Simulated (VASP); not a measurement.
# Pt3Pb (Pm-3m) in VASP: a series of runs, part 2 of 2

VASP 6.6.1. The steps go on from the part before.

## 5. Single point, r2SCAN (16.12 Å³/atom)

This run uses another cell than the first one, of 16.12 Å³/atom.

POSCAR reads:

```
Pt3Pb
1.0
    4.0097837647      0.0000000000      0.0000000000
    0.0000000000      4.0097837647      0.0000000000
    0.0000000000      0.0000000000      4.0097837647
Pt Pb
3 1
Direct
    0.0000000000      0.5000000000      0.5000000000
    0.5000000000      0.0000000000      0.5000000000
    0.5000000000      0.5000000000      0.0000000000
    0.0000000000      0.0000000000      0.0000000000
```

INCAR.step1 reads:

```
PREC = Accurate
ENCUT = 520
ISMEAR = 0
SIGMA = 0.1
LREAL = F
LASPH = T
NELM = 80
NBANDS = 30
GGA = PE
ALGO = Normal
EDIFF = 1E-4
LWAVE = T
LCHARG = F
```

INCAR.step2 reads:

```
PREC = Accurate
ENCUT = 520
EDIFF = 1E-7
ISMEAR = 0
SIGMA = 0.1
LREAL = F
LASPH = T
NELM = 80
ALGO = Normal
ISIF = 2
LWAVE = F
LCHARG = T
METAGGA = R2SCAN
LMIXTAU = T
LELF = T
LVHAR = T
NBANDS = 30
ISTART = 1
```

KPOINTS reads:

```
Automatic mesh
0
Gamma
  10 10 10
```

On the command line:

```
$ cat potpaw_PBE.64/Pt/POTCAR potpaw_PBE.64/Pb_d/POTCAR > POTCAR
$ cp INCAR.step1 INCAR
$ mpirun -np 1 vasp_std > vasp.out
$ cp INCAR.step2 INCAR
$ mpirun -np 1 vasp_std > vasp.out
```

Wall time 2.6 min (1 thread of Intel Xeon 6975P-C (Granite Rapids), shared host); peak memory 0.23 GiB.

Results (log left out):

```
Free energy            : -211.0442 eV
Pressure               : 15.0 GPa
Band gap on the k mesh : zero (bands 22 and 23 overlap by 0.50 eV)
```

Levels at points of the mesh, in eV from the Fermi level:
```
           k point  band 20  band 21  band 22  band 23  band 24  band 25
(0.00, 0.00, 0.00)    -1.09    -0.49     0.14     0.14     0.14     2.03
(0.50, 0.00, 0.00)    -2.54    -1.26     0.15     1.47     4.47     4.47
(0.50, 0.50, 0.00)    -2.26    -1.97    -1.63     0.99     0.99     5.35
(0.50, 0.50, 0.50)    -2.11    -0.72    -0.35    -0.35    -0.35     0.17
```

Caveat: the cell stands under pressure; the PAW data sets were made with another functional, which shifts forces and pressure a little; spin-orbit coupling is left out, which moves the levels of the heavy elements.

## 6. Single point, r2SCAN (16.63 Å³/atom)

This run uses another cell than the first one, of 16.63 Å³/atom.

POSCAR reads:

```
Pt3Pb
1.0
    4.0519951169      0.0000000000      0.0000000000
    0.0000000000      4.0519951169      0.0000000000
    0.0000000000      0.0000000000      4.0519951169
Pt Pb
3 1
Direct
    0.0000000000      0.5000000000      0.5000000000
    0.5000000000      0.0000000000      0.5000000000
    0.5000000000      0.5000000000      0.0000000000
    0.0000000000      0.0000000000      0.0000000000
```

INCAR.step1 reads:

```
PREC = Accurate
ENCUT = 520
ISMEAR = 0
SIGMA = 0.1
LREAL = False
LASPH = True
NELM = 60
NBANDS = 30
GGA = PE
ALGO = Normal
EDIFF = 1E-4
LWAVE = True
LCHARG = False
```

INCAR.step2 reads:

```
PREC = Accurate
ENCUT = 520
EDIFF = 1E-6
ISMEAR = 0
SIGMA = 0.1
LREAL = False
LASPH = True
NELM = 60
ALGO = Normal
ISIF = 2
LWAVE = False
LCHARG = False
METAGGA = R2SCAN
LMIXTAU = True
NBANDS = 30
ISTART = 1
```

KPOINTS reads:

```
regular mesh
0
Gamma
  10 10 10
```

Potentials or basis: VASP PAW PBE potentials, release 64 (Pt, Pb_d).

On the command line:

```
$ cat potpaw_PBE.64/Pt/POTCAR potpaw_PBE.64/Pb_d/POTCAR > POTCAR
$ cp INCAR.step1 INCAR
$ mpirun -np 1 vasp_std > vasp.out
$ cp INCAR.step2 INCAR
$ mpirun -np 1 vasp_std > vasp.out
```

OUTCAR:

```text
PREC = Accurate
   ENCUT = 520
   EDIFF = 1E-6
   ISMEAR = 0
   LREAL = False
   LASPH = True
   NELM = 60
   ISIF = 2
   METAGGA = R2SCAN
   ISTART = 1

 ion  position               nearest neighbor table
   1  0.000  0.500  0.500-   2 2.87   3 2.87   4 2.87   3 2.87   4 2.87   2 2.87   4 2.87   4 2.87
                             2 2.87   3 2.87   3 2.87   2 2.87
   2  0.500  0.000  0.500-   1 2.87   3 2.87   4 2.87   3 2.87   4 2.87   1 2.87   3 2.87   3 2.87
                             1 2.87   4 2.87   4 2.87   1 2.87
[... 997 lines left out ...]
  --------------------------------------------------------------------------------------
  -------------------------------------------------------------------------------------
  Total        2.9402155      2.9402155      2.9402155      0.0000000      0.0000000     -0.0000000
  in kB       70.8081099     70.8081099     70.8081099      0.0000000      0.0000000     -0.0000000
  external PRESSURE =      70.8081099 kB  Pullay stress =       0.0000000 kB

 VOLUME and BASIS-vectors are now :
 -----------------------------------------------------------------------------
  energy-cutoff  :      520.00
  volume of cell :       66.53
      direct lattice vectors                 reciprocal lattice vectors
     4.051995117  0.000000000  0.000000000     0.246792005  0.000000000  0.000000000
     0.000000000  4.051995117  0.000000000     0.000000000  0.246792005  0.000000000
     0.000000000  0.000000000  4.051995117     0.000000000  0.000000000  0.246792005

 POSITION                                       TOTAL-FORCE (eV/Angst)
 -----------------------------------------------------------------------------------
      0.00000      2.02600      2.02600         0.000000      0.000000      0.000000
      2.02600      0.00000      2.02600         0.000000      0.000000      0.000000
      2.02600      2.02600      0.00000         0.000000      0.000000      0.000000
      0.00000      0.00000      0.00000         0.000000      0.000000      0.000000
 -----------------------------------------------------------------------------------
    total drift:                                0.000000      0.000000     -0.000000

  FREE ENERGIE OF THE ION-ELECTRON SYSTEM (eV)
  ---------------------------------------------------
  free  energy   TOTEN  =      -211.1853333793 eV

  energy  without entropy=     -211.1796006451  energy(sigma->0) =     -211.18246701
```

Wall time 2.4 min (1 thread of Intel Xeon 6975P-C (Granite Rapids), shared host); peak memory 0.24 GiB.

What came out:

* Free energy: -211.1853 eV
* Pressure: 7.1 GPa
* Band gap on the k mesh: zero (bands 22 and 23 overlap by 0.47 eV)

Caveat: the cell stands under pressure; the PAW data sets were made with another functional, which shifts forces and pressure a little; spin-orbit coupling is left out, which moves the levels of the heavy elements.

## 7. Overview

| cell | gap on the mesh (eV) | pressure (GPa) |
| --- | --- | --- |
| a = 4.058 Å, 4 atoms | none | 6.1 |
| a = 4.134 Å, 4 atoms | none | -4.7 |
| a = 4.225 Å, 4 atoms | none | -13.6 |
| a = 4.010 Å, 4 atoms | none | 15.0 |
| a = 4.052 Å, 4 atoms | none | 7.1 |

Alike in all rows: task single point; level r2SCAN; potentials or basis VASP PAW PBE potentials, release 64 (Pt, Pb_d); no spin polarisation; k mesh 10 × 10 × 10; cutoff (eV) 520; smearing gaussian 0.1 eV.

Caveats: the PAW data sets were made with another functional, which shifts forces and pressure a little; spin-orbit coupling is left out, which moves the levels of the heavy elements; the cell stands under pressure (at least some runs); the cell stands under tension (at least some runs).

Absolute energies hang on the potentials; compare differences alone.
